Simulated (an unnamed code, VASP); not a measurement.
**CuI (Marshite): VASP beside the unnamed code**

Aim: how closely do two programs agree when they are given the same cell, functional and k mesh? The cell is taken from a series of VASP runs on this material, whose earlier steps may have relaxed, scaled or displaced it; both programs get it as it stands.

Calculated with the unnamed code; plane waves, with VASP 6.6.1 beside it; zone-centre phonons at PBEsol with D3(BJ).

## Step 1: Set-up

The structure is cubic, space group F-43m (No. 216). The conventional cell has a = 5.860 Å, b = 5.860 Å, c = 5.860 Å, α = 90.00°, β = 90.00°, γ = 90.00°. Nearest to I lie 4 Cu at 2.54 Å. Nearest to Cu lie 4 I at 2.54 Å. Farther neighbours and most contacts between anions are not listed.

Coordinates:

```cif
data_structure
_symmetry_space_group_name_H-M 'P 1'
_symmetry_Int_Tables_number 1
_cell_length_a 4.1438
_cell_length_b 4.1438
_cell_length_c 4.1438
_cell_angle_alpha 60.000
_cell_angle_beta 60.000
_cell_angle_gamma 60.000
_cell_volume 50.31
loop_
_atom_site_label
_atom_site_type_symbol
_atom_site_fract_x
_atom_site_fract_y
_atom_site_fract_z
_atom_site_occupancy
I1 I 0.00000 0.00000 0.00000 1
Cu2 Cu 0.75000 0.75000 0.75000 1
```

## Step 2: unnamed code: zone-centre phonons, PBEsol with D3(BJ)

The unnamed code runs on its default PAW (the set named soft_2) files.

Second derivatives magnify differences that forces hide, and they need a tight electronic threshold.

File input.yaml:

```yaml
crystal:
  lattice:
    - [0.0, 2.9301072349, 2.9301072349]
    - [2.9301072349, 0.0, 2.9301072349]
    - [2.9301072349, 2.9301072349, 0.0]
  atoms:
    - { symbol: I, position: [0.0, 0.0, 0.0] }
    - { symbol: Cu, position: [0.75, 0.75, 0.75] }
hamiltonian:
  xc: pbesol
  pseudopotentials: { kind: paw }
  dispersion: d3bj
kpoints:
  mp_grid: { grid: [6, 6, 6] }
scf:
  occupations: { method: gaussian, width: 0.03 }
phonons:
  method: dfpt
  qpoints: [[0, 0, 0]]
```

Started as:

```bash
dft run input.yaml --threads 4 --pin off --max-ram 9216MiB --backend cpu --events-out ev --progress --plain --runs-dir out
```

Numbers of over 12 decimals in the logs are rounded to 6 here.

The log of the run:

```text
zone centre: on kpoints.mp_grid the ground state, and the responses unless they are solved on pairs of k-points, stand on 30 of the mesh's 216 k-points, reduced under 8 symmetry operations, with k and −k counted as one. Each operation leaves every solved displacement unchanged or reverses it
Engine: dft, x86_64-unknown-linux-gnu
Pseudopotentials: kind: paw
Pseudopotential: I, paw, valence charge 17, recommended cutoff 420 eV (normal), I.paw
Pseudopotential: Cu, paw, valence charge 19, recommended cutoff 420 eV (normal), Cu.paw
Functional definition: PBEsol
  exchange = pbesol_x
  correlation = pbesol_c
Crystal: 2 atoms, lattice volume = 50.313 Å³
Basis set: ecut = 420 eV, 941 PW (Γ), exchange–correlation on 60×60×60 points (8 copies of the dense FFT grid, shifted against one another)
Bands: 22, of which v1, the nominal top of the filled ones, is band 18 counted from 1 (17 counted from 0)
Symmetry: 24 space group operations
k-points: 30 of 216 (irreducible under 8 space group operations, time reversal used)
Non-local potential: I, projectors of the file, l = 0: 2, l = 1: 2, l = 2: 2, l = 3: 2
Non-local potential: Cu, projectors of the file, l = 0: 3, l = 1: 2, l = 2: 3, l = 3: 1
PAW form: soft (Blöchl's): semilocal exchange-correlation on the pseudo side does not see the compensation charge
PAW frozen core: I, regenerated for the run's functional, and the local potential with it (the file was generated under x = pbe(κ = 0.804, μ = 0.219515), c = pbe(β = 0.066725))
PAW frozen core: Cu, regenerated for the run's functional, and the local potential with it (the file was generated under x = pbe(κ = 0.804, μ = 0.219515), c = pbe(β = 0.066725))
PAW one-centre angular grid: I, 590 points (default); XC on 64 Gauss nodes
PAW one-centre angular grid: Cu, 590 points (default); XC on 64 Gauss nodes
Initial density: superposition of atomic densities (neutral atoms: chi_scale 0, normalization atom), corrected by the library's trained network
Initial wavefunctions: pseudopotential atomic-orbital guess
Functional: x = pbesol(κ = 0.804, μ = 0.123457), c = pbesol(β = 0.046)
SCF iter   1: F=—  HF=-14021.985708 eV  |F-HF|=—  |Δ(HF+E_count)|=         —  Δρ=9.27e-3  dr2=2.51e-2  ethr=1.77e-3  ⟨swp⟩=6.1  Hψ=3224  notcnv=0
preconditioner: auto → none  [insulator: Δε(μ)=1.203 eV  Ē_g=9.371 eV  σ=0.030 eV  W_gap=1.00  n_scr=14 (ndim 8)  ℏωp=22.2 eV  f_vac=0.148  D(μ)=0.00/eV (n_scr^D=0)  ε∞_Penn≈6.6]
SCF iter   2: F=—  HF=-14021.991092 eV  |F-HF|=—  |Δ(HF+E_count)|=   5.38e-3  Δρ=1.22e-2  dr2=4.85e-2  ethr=6.97e-5  ⟨swp⟩=2.6  Hψ=1589  notcnv=0
SCF iter   3: F=—  HF=-14021.979015 eV  |F-HF|=—  |Δ(HF+E_count)|=   1.21e-2  Δρ=1.73e-3  dr2=8.05e-4  ethr=6.97e-5  ⟨swp⟩=2.2  Hψ=1268  notcnv=0
SCF iter   4: F=—  HF=-14021.978956 eV  |F-HF|=—  |Δ(HF+E_count)|=   5.91e-5  Δρ=3.61e-4  dr2=3.26e-5  ethr=2.24e-6  ⟨swp⟩=2.0  Hψ=1018  notcnv=0
SCF iter   5: F=—  HF=-14021.978972 eV  |F-HF|=—  |Δ(HF+E_count)|=   1.58e-5  Δρ=4.24e-5  dr2=5.03e-7  ethr=9.06e-8  ⟨swp⟩=2.0  Hψ=843  notcnv=0
SCF iter   6: F=—  HF=-14021.978965 eV  |F-HF|=—  |Δ(HF+E_count)|=   6.58e-6  Δρ=6.88e-6  dr2=2.82e-8  ethr=1.40e-9  ⟨swp⟩=2.0  Hψ=1200  notcnv=0
SCF iter   7: F=—  HF=-14021.978965 eV  |F-HF|=—  |Δ(HF+E_count)|=   1.38e-8  Δρ=2.16e-6  dr2=2.22e-9  ethr=7.83e-11  ⟨swp⟩=2.0  Hψ=1171  notcnv=0
SCF iter   8: F=—  HF=-14021.978965 eV  |F-HF|=—  |Δ(HF+E_count)|=   1.33e-9  Δρ=5.50e-7  dr2=8.45e-11  ethr=6.18e-12  ⟨swp⟩=2.0  Hψ=1198  notcnv=0
SCF iter   9: F=-14021.978965 eV  HF=-14021.978965 eV  |F-HF|=1.82e-12  |Δ(HF+E_count)|=  3.09e-11  Δρ=4.49e-8  dr2=4.42e-13  ethr=1.00e-12  ⟨swp⟩=7.5  Hψ=3544  notcnv=0
SCF 1 converged in 9 iterations: F = -14021.978965 eV  dr2 = 4.42e-13
  greatest PAW one-centre occupation: 1.000 electrons in one spin orbital (limit 2), on the Cu atom at site 1 (counted from 0), in its partial waves of l = 0
DFPT response loops at Γ: preconditioner auto → none (the input reference at scf.mixing.eps_inf says where Resta's filter doesn't serve); β = 0.50; Broyden in place of MSR1
SCF converged after 9 iterations
Free energy (F): -14021.978965 eV
Harris-Foulkes:  -14021.978965 eV  (|F-HF|=1.82e-12)
Internal energy: -14021.978965 eV  (E = F + TS)
E sigma→0 (E₀):  -14021.978965 eV
Fermi energy:    10.213001 eV
--- Per-component energies (eV) ---
  E_band       = -828.695060
  E_kinetic    = 491.556908
  E_local      = -7377.570109  (includes V_loc(G=0)·N_el)
  E_nonlocal   = 315.686548
  E_hartree    = 3435.636234
  E_xc         = -214.882076
  E_vxc        = -242.196923  (∫ρ·V_xc dr)
  E_paw        = -6374.438442  (= ΣΔE_a)
  E_vpaw       = -887.444192  (= ΣTr[D̂ρ^β])
  E_aug_tail   = 0.000292  (compensation charges beyond the density's cutoff)
  E_ewald      = -4297.880073
  E_disp       = -0.706592  (pairwise vdW)
  E_core_change = 0.618344  (= ΣΔE_core)
  E_smearing   = -0.000000  (= −TS)
  E_closure    = -0.000000  (closes the sum)
  Σ components = -14021.978965   (vs F -14021.978965, Δ=0.00e0)
--- Band table (eV; the first three rows and the last of 30) ---
  k-point 0: bands = [... 14 lower, 7.2326, 9.5678, 9.5678, 9.5678, 10.8574, 14.2869, 14.2869, 14.2869]
  k-point 1: bands = [... 14 lower, 7.2206, 8.4833, 9.3182, 9.3182, 11.7990, 14.4159, 14.6884, 14.6884]
  k-point 2: bands = [... 14 lower, 7.2328, 7.5979, 8.8828, 8.8828, 11.8303, 14.9548, 14.9548, 16.2149]
  k-point 29: bands = [... 14 lower, 7.1794, 7.3314, 7.5702, 7.9015, 13.2350, 13.5645, 16.7999, 16.8730]
--- Phonons (Γ-DFPT): 2 representative perturbations + reference, on 30 of 216 k-points (Σ response iterations 6) ---
  k mesh reduced under 8 symmetry operations, with k and −k counted as one. Each operation leaves every solved displacement unchanged or reverses it
  ASR residual: 2.755e-5 → 0.000e0 eV/Å²; symmetrization residual: 2.570e-6 eV/Å²
  pairwise dispersion correction: d3bj (s6 = 1.0, s8 = 2.9491, a1 = 0.4466, a2_bohr = 6.1742), with the weights of each atom's references fixed at the reference crystal's, and the forces and stress that the weights' published response gives there kept as a pressure on the atom's counted neighbours (hamiltonian.dispersion)
  ASR residual per site (eV/Å²): 2.76e-5 1.12e-5
  Γ frequencies (cm⁻¹): 0.00 0.00 0.00 160.67 160.67 160.67
  non-analytic LO–TO correction: not included (Born effective charges unavailable; polar crystals: no LO–TO splitting at Γ)
--- Phonons (arbitrary-q DFPT): 1 explicit q-point ---
  q = [0, 0, 0] (of the zone-centre solve; hermiticity 1.28e-6, symmetrization 1.21e-12): -0.00 -0.00 0.00 160.67 160.67 160.67
  sum rule: each row above includes the acoustic sum rule's correction from the zone centre's row sums; it moved no ω² by more than (0.24 cm⁻¹)²
```

Run time: 3.4 s. Hardware: 4 threads of AMD EPYC 9R14 (Zen 4), shared host; peak memory 0.51 GiB; 8.6 s of CPU time.

Reading the cycles: dr2 is the Hartree energy of the density residual (eV), the measure of convergence; HF is the Harris–Foulkes estimate of the energy, which meets the free energy F at convergence.

## Step 3: VASP: zone-centre phonons, PBEsol with D3(BJ)

The same cell, functional, mesh and smearing now go to VASP, with its own data sets and cutoff.

Lines of VASP's logs that name or quote its potential files are left out.

File INCAR:

```
SYSTEM = CuI
PREC = Accurate
ENCUT = 450
EDIFF = 1E-08
NELM = 100
ISMEAR = 0
SIGMA = 0.03
LREAL = .FALSE.
ALGO = Normal
GGA = PS
IVDW = 12
NBANDS = 15
LORBIT = 11
LWAVE = .FALSE.
LCHARG = .FALSE.
KPAR = 2
IBRION = 6
NFREE = 2
POTIM = 0.015
NSW = 1
ISIF = 2
```

File POSCAR:

```
CuI
1.0
    0.0000000000      2.9301072349      2.9301072349
    2.9301072349      0.0000000000      2.9301072349
    2.9301072349      2.9301072349      0.0000000000
I Cu
1 1
Direct
    0.0000000000      0.0000000000      0.0000000000
    0.7500000000      0.7500000000      0.7500000000
```

File KPOINTS:

```
Automatic mesh
0
Gamma
6 6 6
0 0 0
```

PAW data sets: I and Cu (PBE family, release 64).

Started as:

```bash
mpirun -np 2 vasp_std
```

The log of the run:

```text
[banner, memory and clock lines left out]
running    2 mpi-ranks, on    1 nodes
 distrk:  each k-point on    1 cores,    2 groups
 distr:  one band on    1 cores,    1 groups

 POSCAR found type information on POSCAR I Cu
 POSCAR found :  2 types and       2 ions
|                                                                             |
|               ----> ADVICE to this user running VASP <----                  |
|                                                                             |
|     You enforced a specific xc type in the INCAR file but a different       |
|     [... a line on the potential file left out ...]
|     I HOPE YOU KNOW WHAT YOU ARE DOING!                                     |
|                                                                             |

 LDA part: xc-table for (Slater+PW92), standard interpolation
 POSCAR, INCAR and KPOINTS ok, starting setup
 FFT: planning ... GRIDC
 FFT: planning ... GRID_SOFT
 FFT: planning ... GRID
 WAVECAR not read
 entering main loop
       N       E                     dE             d eps       ncg     rms          rms(c)
DAV:   1     0.885139715038E+02    0.88514E+02   -0.69086E+03   480   0.116E+03
DAV:   2    -0.159124904480E+01   -0.90105E+02   -0.81806E+02   508   0.228E+02
DAV:   3    -0.654384373438E+01   -0.49526E+01   -0.48952E+01   648   0.585E+01
DAV:   4    -0.667090130752E+01   -0.12706E+00   -0.12702E+00   552   0.889E+00
DAV:   5    -0.667750740228E+01   -0.66061E-02   -0.66060E-02   758   0.220E+00    0.661E+00
DAV:   6    -0.657484667109E+01    0.10266E+00   -0.48622E+00   494   0.634E+01    0.432E+00
DAV:   7    -0.630336227557E+01    0.27148E+00   -0.11328E+00   550   0.386E+01    0.188E+00
DAV:   8    -0.630446194144E+01   -0.10997E-02   -0.73163E-02   715   0.512E+00    0.687E-01
DAV:   9    -0.629933030567E+01    0.51316E-02   -0.18257E-02   593   0.408E+00    0.251E-01
DAV:  10    -0.629944738312E+01   -0.11708E-03   -0.88524E-04   613   0.254E-01    0.202E-01
DAV:  11    -0.629935753445E+01    0.89849E-04   -0.27891E-04   651   0.551E-01    0.465E-02
DAV:  12    -0.629936445193E+01   -0.69175E-05   -0.13146E-04   762   0.244E-01    0.435E-02
DAV:  13    -0.629936521264E+01   -0.76072E-06   -0.67089E-06   571   0.183E-02    0.379E-02
DAV:  14    -0.629936498606E+01    0.22658E-06   -0.10008E-06   727   0.128E-02    0.563E-03
DAV:  15    -0.629936449257E+01    0.49349E-06   -0.11691E-06   678   0.351E-02    0.102E-02
DAV:  16    -0.629936423560E+01    0.25697E-06   -0.56883E-07   755   0.181E-02    0.119E-03
DAV:  17    -0.629936423958E+01   -0.39784E-08   -0.26529E-08   496   0.181E-03
   1 F= -.70057569E+01 E0= -.70057569E+01  d E =-.106294E-13
[...]
2 F= -.70053024E+01 E0= -.70053024E+01  d E =-.274601E-13
[...]
3 F= -.70053022E+01 E0= -.70053022E+01  d E =-.269545E-13
[...]
4 F= -.70053021E+01 E0= -.70053021E+01  d E =-.270290E-13
 Finite differences progress:
  Degree of freedom:   2/  2
  Displacement:        1/  2
  Total:               3/  4
 bond charge predicted
       N       E                     dE             d eps       ncg     rms          rms(c)
DAV:   1    -0.629612736922E+01    0.27826E-02   -0.36074E+00  1380   0.130E+01    0.170E-01
DAV:   2    -0.629913028402E+01   -0.30029E-02   -0.31509E-02  2098   0.180E+00    0.104E-01
DAV:   3    -0.629901562457E+01    0.11466E-03   -0.63739E-04  1862   0.529E-01    0.688E-02
DAV:   4    -0.629892551093E+01    0.90114E-04   -0.10885E-04  1740   0.833E-02    0.277E-02
DAV:   5    -0.629891048814E+01    0.15023E-04   -0.31123E-05  1688   0.462E-02    0.518E-03
DAV:   6    -0.629891014728E+01    0.34086E-06   -0.13441E-06  1647   0.871E-03    0.188E-03
DAV:   7    -0.629891015196E+01   -0.46775E-08   -0.17666E-07  2154   0.961E-03    0.716E-04
DAV:   8    -0.629891015111E+01    0.84879E-09   -0.16430E-08  1270   0.249E-03
   5 F= -.70053023E+01 E0= -.70053023E+01  d E =-.271223E-13
 Finite differences progress:
  Degree of freedom:   2/  2
  Displacement:        2/  2
  Total:               4/  4
```

(Part 1 of 2 ends here.)

[Lines on the potential files, build, host, timing and source positions are cut from VASP's logs without a mark.]

[Logs are printed without paths, hosts, clocks, repeated set-up lines and the standing remarks that a program may print on its own settings, such as how far it seeks lower states.]

[Hosts, paths, dates, database ids (printed as entryN), source tags and the programs' standing remarks are cut or masked in the printed files.]
